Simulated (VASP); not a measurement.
# Al14SiN16 (a cell with a defect) in VASP: notebook, part 2 of 2

VASP 6.6.1.

### Step 4. Single point, PBE

The input, INCAR:

```
PREC     = Accurate       # precision mode
ENCUT    = 520            # plane-wave cutoff, eV
EDIFF    = 1E-6           # SCF threshold, eV
ISMEAR   = -1             # smearing method
SIGMA    = 0.01           # smearing width, eV
LREAL    = Auto         
LASPH    = T              # aspherical terms in the spheres
NELM     = 120            # most SCF steps
ALGO     = Normal         # electronic algorithm
ISIF     = 2              # what is computed and relaxed
LWAVE    = F              # write WAVECAR
LCHARG   = T              # write CHGCAR
GGA      = PE             # functional
LELF     = T              # ELF
LVHAR    = T            
NELECT   = 128.0        
NBANDS   = 84             # bands
GGA_COMPAT= F
```

The input, KPOINTS:

```
Automatic mesh
0
Gamma
  1 1 1
  0.25 0.25 0.25
```

The input, POSCAR:

```
Al14SiN16
1.0
    6.2595139100      0.0000000600      0.0000000000
   -3.1297570100      5.4208980300      0.0000000000
    0.0000000000      0.0000000000     10.0348065900
Si N Al
1 16 14
Direct
    0.3328241871      0.1664233444      0.2568995204
    0.3390644811      0.1604175129      0.4244661780
    0.1763115497      0.3227057546      0.1865893461
    0.3353739899      0.1637606860      0.9399572294
    0.1665398730      0.3324445470      0.7181031279
    0.3387648158      0.6826118033      0.4398364792
    0.1731121213      0.8446875341      0.1903492591
    0.3328873394      0.6737468515      0.9423049578
    0.1662767215      0.8349505866      0.6880156521
    0.8164589246      0.1601782484      0.4397788797
    0.6545741431      0.3261217885      0.1903260400
    0.8252409422      0.1660442505      0.9422668903
    0.6642990566      0.3327821240      0.6880312977
    0.8305883154      0.6687509948      0.4392746348
    0.6683999832      0.8306245450      0.1881074621
    0.8317817962      0.6672702438      0.9398185122
    0.6663307534      0.8324731318      0.6928767324
    0.3299127906      0.1692782220      0.7457784994
    0.1669440574      0.3320617691      0.9863685873
    0.3366015678      0.6626339326      0.2616115195
    0.1713990053      0.8354848154      0.4938477843
    0.3287889593      0.6627099348      0.7437619184
    0.1678657931      0.8354521640      0.9995104450
    0.8365009298      0.1625612481      0.2615538203
    0.6639953323      0.3278772171      0.4938401110
    0.8363050711      0.1701762226      0.7437504583
    0.6637029873      0.3312257398      0.9994963939
    0.8306130043      0.6686521182      0.2541282662
    0.6608359014      0.8381751391      0.4974945910
    0.8317893173      0.6673705962      0.7459497035
    0.6646074189      0.8343971672      1.0001447372
```

Potentials or basis: VASP PAW PBE potentials, release 64 (Si, N, Al).

The run is started by

```bash
cat potpaw_PBE.64/Si/POTCAR potpaw_PBE.64/N/POTCAR potpaw_PBE.64/Al/POTCAR > POTCAR
mpirun -np 1 vasp_std > vasp.out
```

OUTCAR:

```text
PREC = Accurate
   ENCUT = 520
   EDIFF = 1E-6
   ISMEAR = -1
   LREAL = Auto
   LASPH = T
   NELM = 120
   ISIF = 2
   GGA = PE
   NELECT = 128.0

 ion  position               nearest neighbor table
   1  0.333  0.166  0.257-   2 1.68   3 1.84   7 1.87  11 1.87  21 2.98  25 2.98  20 3.09  24 3.10
                            28 3.13  28 3.13  27 3.14  23 3.14  24 3.17  20 3.17  19 3.26
   2  0.339  0.160  0.424-   1 1.68  25 1.89  21 1.89
   3  0.176  0.323  0.187-   1 1.84  24 1.99  20 1.99  19 2.01
[... 754 lines left out ...]
  Total       15.1845423     13.0890591     21.0780436     -1.7945573      0.4678008     -0.8231757
  in kB       71.4482232     61.5882914     99.1790687     -8.4439774      2.2011551     -3.8733100
  external PRESSURE =      77.4051944 kB  Pullay stress =       0.0000000 kB

 VOLUME and BASIS-vectors are now :
 -----------------------------------------------------------------------------
  energy-cutoff  :      520.00
  volume of cell :      340.50
      direct lattice vectors                 reciprocal lattice vectors
     6.259513910  0.000000060  0.000000000     0.159756813  0.092235641  0.000000000
    -3.129757010  5.420898030  0.000000000    -0.000000002  0.184471279  0.000000000
     0.000000000  0.000000000 10.034806590     0.000000000  0.000000000  0.099653141

 POSITION                                       TOTAL-FORCE (eV/Angst)
 -----------------------------------------------------------------------------------
      1.56245      0.90216      2.57794         0.067629     -0.040515     -0.007169
      1.62031      0.86961      4.25944         0.155383     -0.094331      0.055765
      0.09363      1.74935      1.87239        -0.118265      0.074713     -0.028496
      1.58675      0.88773      9.43229         0.192204     -0.111390      0.059622
      0.00199      1.80215      7.20603        -0.254543      0.150056     -0.023674
     -0.01591      3.70037      4.41367         0.128918     -0.096033     -0.053987
[... 23 lines left out ...]
      3.11789      3.61775      7.48546         0.162325     -0.099852     -0.002339
      1.54866      4.52318      0.00145        -0.118872      0.066955      0.017685
 -----------------------------------------------------------------------------------
    total drift:                                0.002102     -0.006812      0.003957

  FREE ENERGIE OF THE ION-ELECTRON SYSTEM (eV)
  ---------------------------------------------------
  free  energy   TOTEN  =      -217.5219799067 eV

  energy  without entropy=     -217.5219799067  energy(sigma->0) =     -217.52197991
```

OSZICAR:

```text
N       E                     dE             d eps       ncg     rms          rms(c)
DAV:   1     0.589795175239E+03    0.58980E+03   -0.60487E+04  1008   0.138E+03
DAV:   2    -0.199728574479E+03   -0.78952E+03   -0.76304E+03  1272   0.280E+02
DAV:   3    -0.255454288055E+03   -0.55726E+02   -0.55364E+02  1224   0.802E+01
DAV:   4    -0.256424802410E+03   -0.97051E+00   -0.96643E+00  1216   0.112E+01
DAV:   5    -0.256450404764E+03   -0.25602E-01   -0.25573E-01  1224   0.179E+00    0.348E+01
DAV:   6    -0.217541380157E+03    0.38909E+02   -0.16629E+02  1168   0.376E+01    0.127E+01
DAV:   7    -0.217767438953E+03   -0.22606E+00   -0.74410E+00  1256   0.921E+00    0.836E+00
DAV:   8    -0.217560728914E+03    0.20671E+00   -0.81333E-01  1200   0.316E+00    0.300E+00
DAV:   9    -0.217516688172E+03    0.44041E-01   -0.12815E-01  1248   0.194E+00    0.691E-01
DAV:  10    -0.217520746734E+03   -0.40586E-02   -0.91757E-02  1224   0.100E+00    0.516E-01
DAV:  11    -0.217521141419E+03   -0.39469E-03   -0.10506E-02  1200   0.394E-01    0.291E-01
DAV:  12    -0.217521961431E+03   -0.82001E-03   -0.33545E-03  1200   0.240E-01    0.777E-02
DAV:  13    -0.217521974595E+03   -0.13163E-04   -0.54117E-04  1216   0.103E-01    0.340E-02
DAV:  14    -0.217521983330E+03   -0.87355E-05   -0.16125E-04  1184   0.478E-02    0.204E-02
DAV:  15    -0.217521978699E+03    0.46308E-05   -0.40452E-05  1232   0.248E-02    0.107E-02
DAV:  16    -0.217521980136E+03   -0.14372E-05   -0.14272E-05  1200   0.145E-02    0.568E-03
DAV:  17    -0.217521979907E+03    0.22973E-06   -0.31175E-06   816   0.620E-03
   1 F= -.21752198E+03 E0= -.21752198E+03  d E =-.293398E-12
```

Wall time 6.5 min (1 thread of Intel Xeon Platinum 8259CL at 2.50GHz (Skylake/Cascade Lake), shared host); peak memory 0.47 GiB.

Results:

* Free energy: -217.5220 eV
* Largest force: 0.296 eV/Å

Forces on the atoms (eV/Å):
```
Si   0.068 -0.041 -0.007
N    0.155 -0.094  0.056
N   -0.118  0.075 -0.028
N    0.192 -0.111  0.060
N   -0.255  0.150 -0.024
N    0.129 -0.096 -0.054
N   -0.182  0.044  0.006
N    0.202 -0.101 -0.044
N   -0.164  0.092  0.088
N    0.149 -0.057 -0.051
N   -0.132  0.134  0.007
N    0.190 -0.120 -0.039
N   -0.174  0.104  0.084
N    0.125 -0.078  0.064
N   -0.156  0.094 -0.013
N    0.166 -0.093  0.014
N   -0.194  0.125 -0.151
Al   0.160 -0.092  0.014
Al  -0.129  0.074  0.002
Al   0.112 -0.008 -0.005
Al  -0.118  0.100  0.007
Al   0.107 -0.089 -0.006
Al  -0.113  0.083  0.002
Al   0.065 -0.097 -0.002
Al  -0.149  0.053  0.008
Al   0.131 -0.058 -0.004
Al  -0.131  0.057 -0.002
Al   0.095 -0.058 -0.017
Al  -0.076  0.041  0.024
Al   0.162 -0.100 -0.002
Al  -0.119  0.067  0.018
```

Levels at points of the mesh, in eV from the Fermi level:
```csv
k point,band 61,band 62,band 63,band 64,band 65,band 66,band 67,band 68
"(0.25, 0.25, 0.25)",-1.99,-1.38,-0.74,-0.49,3.34,3.54,3.92,4.09
```

Caveat: the k points lie up to 1.16 Å⁻¹ apart; the cell carries a net charge on a neutralising background, which shifts energy and pressure; the cell is charged against a uniform background, so pressure and absolute levels hang on convention.

### Step 5. Single point, PBE

The input, INCAR:

```
SYSTEM = Al14SiN16
PREC = Accurate
ENCUT = 520
EDIFF = 1E-6
ISMEAR = -1
SIGMA = 0.01
LREAL = Auto
LASPH = .True.
NELM = 120
ALGO = Normal
ISIF = 2
LWAVE = .False.
LCHARG = .False.
GGA = PE
NBANDS = 84
NELECT = 128.0
GGA_COMPAT = .False.
```

KPOINTS is that of step 4.

The input, POSCAR:

```
Al14SiN16
1.0
    6.2595139100      0.0000000600      0.0000000000
   -3.1297570100      5.4208980300      0.0000000000
    0.0000000000      0.0000000000     10.0348065900
Si N Al
1 16 14
Direct
    0.2088825859      0.3077128509      0.3784755557
    0.3423497304      0.1544828873      0.4470618302
    0.1606020997      0.3428090660      0.2044953215
    0.3294099221      0.1656157292      0.9371602647
    0.1668326755      0.3280904714      0.7046753653
    0.3428599309      0.6418921662      0.4255521979
    0.1516715430      0.8282029963      0.1846994243
    0.3298883346      0.6688952569      0.9440373280
    0.1710938251      0.8227751131      0.6856722089
    0.8552869519      0.1604944317      0.4282709349
    0.6671304962      0.3481000656      0.1878725796
    0.8282941103      0.1704296862      0.9444487958
    0.6709788800      0.3250037079      0.6869068116
    0.8404178197      0.6583527175      0.4390276943
    0.6677139444      0.8396590260      0.1850528940
    0.8273809046      0.6683912758      0.9344889626
    0.6681042471      0.8286435080      0.6880047899
    0.3297892766      0.1642362530      0.7432693329
    0.1670637895      0.3300202254      1.0052591357
    0.3350547211      0.6980553700      0.2356046406
    0.1743094697      0.8162760054      0.4935178327
    0.3296375415      0.6529860847      0.7511567794
    0.1619481353      0.8371760482      1.0042833322
    0.8063454679      0.1714317345      0.2400685034
    0.6789449069      0.3239053658      0.4954663506
    0.8419687991      0.1675652160      0.7514267398
    0.6568061204      0.3343665479      1.0069605138
    0.8340091372      0.6693774592      0.2448951037
    0.6793873479      0.8257022977      0.4967179940
    0.8347434912      0.6608770226      0.7464476702
    0.6654436807      0.8356661452      0.9976741365
```

The run is started by

```bash
cat potpaw_PBE.64/Si/POTCAR potpaw_PBE.64/N/POTCAR potpaw_PBE.64/Al/POTCAR > POTCAR
mpirun -np 1 vasp_std > vasp.out
```

Run time: 7.2 min. Hardware: 1 thread of Intel Xeon Platinum 8259CL at 2.50GHz (Skylake/Cascade Lake), shared host; peak memory 0.48 GiB.

The run converged. Its results:

```
Free energy   : -216.6062 eV
Largest force : 1.453 eV/Å
```

Forces in eV/Å, atoms in the order of the input:
```
Si  -1.204  0.005  0.813
N    0.169 -0.017 -0.007
N   -0.064  0.035  0.241
N    0.241 -0.097  0.079
N   -0.195  0.132 -0.128
N    0.036  0.088  0.144
N   -0.115  0.059 -0.014
N    0.201 -0.134 -0.075
N   -0.159  0.107  0.040
N    0.353  0.062 -0.044
N    0.104  0.106 -0.172
N    0.243 -0.142 -0.108
N   -0.122  0.105 -0.025
N    0.142 -0.055 -0.132
N   -0.109 -0.007 -0.060
N    0.194 -0.089 -0.035
N   -0.178  0.118 -0.174
Al   0.144 -0.058  0.008
Al  -0.023  0.018  0.175
Al   0.120 -0.206 -0.013
Al  -0.158  0.178 -0.001
Al   0.094 -0.092 -0.022
Al  -0.087  0.064 -0.027
Al   0.153 -0.062 -0.204
Al  -0.092  0.108 -0.118
Al   0.167 -0.029  0.002
Al  -0.028  0.052 -0.096
Al   0.155 -0.202 -0.052
Al  -0.090  0.027  0.010
Al   0.169 -0.090 -0.024
Al  -0.059  0.016  0.019
```

Levels at points of the mesh, in eV from the Fermi level:
```
           k point  band 62  band 63  band 64  band 65  band 66  band 67
(0.25, 0.25, 0.25)    -1.03    -0.78    -0.44     3.40     4.12     4.29
```

Caveat: the k points lie up to 1.16 Å⁻¹ apart; the cell carries a net charge on a neutralising background, which shifts energy and pressure; the cell is charged against a uniform background, so pressure and absolute levels hang on convention.
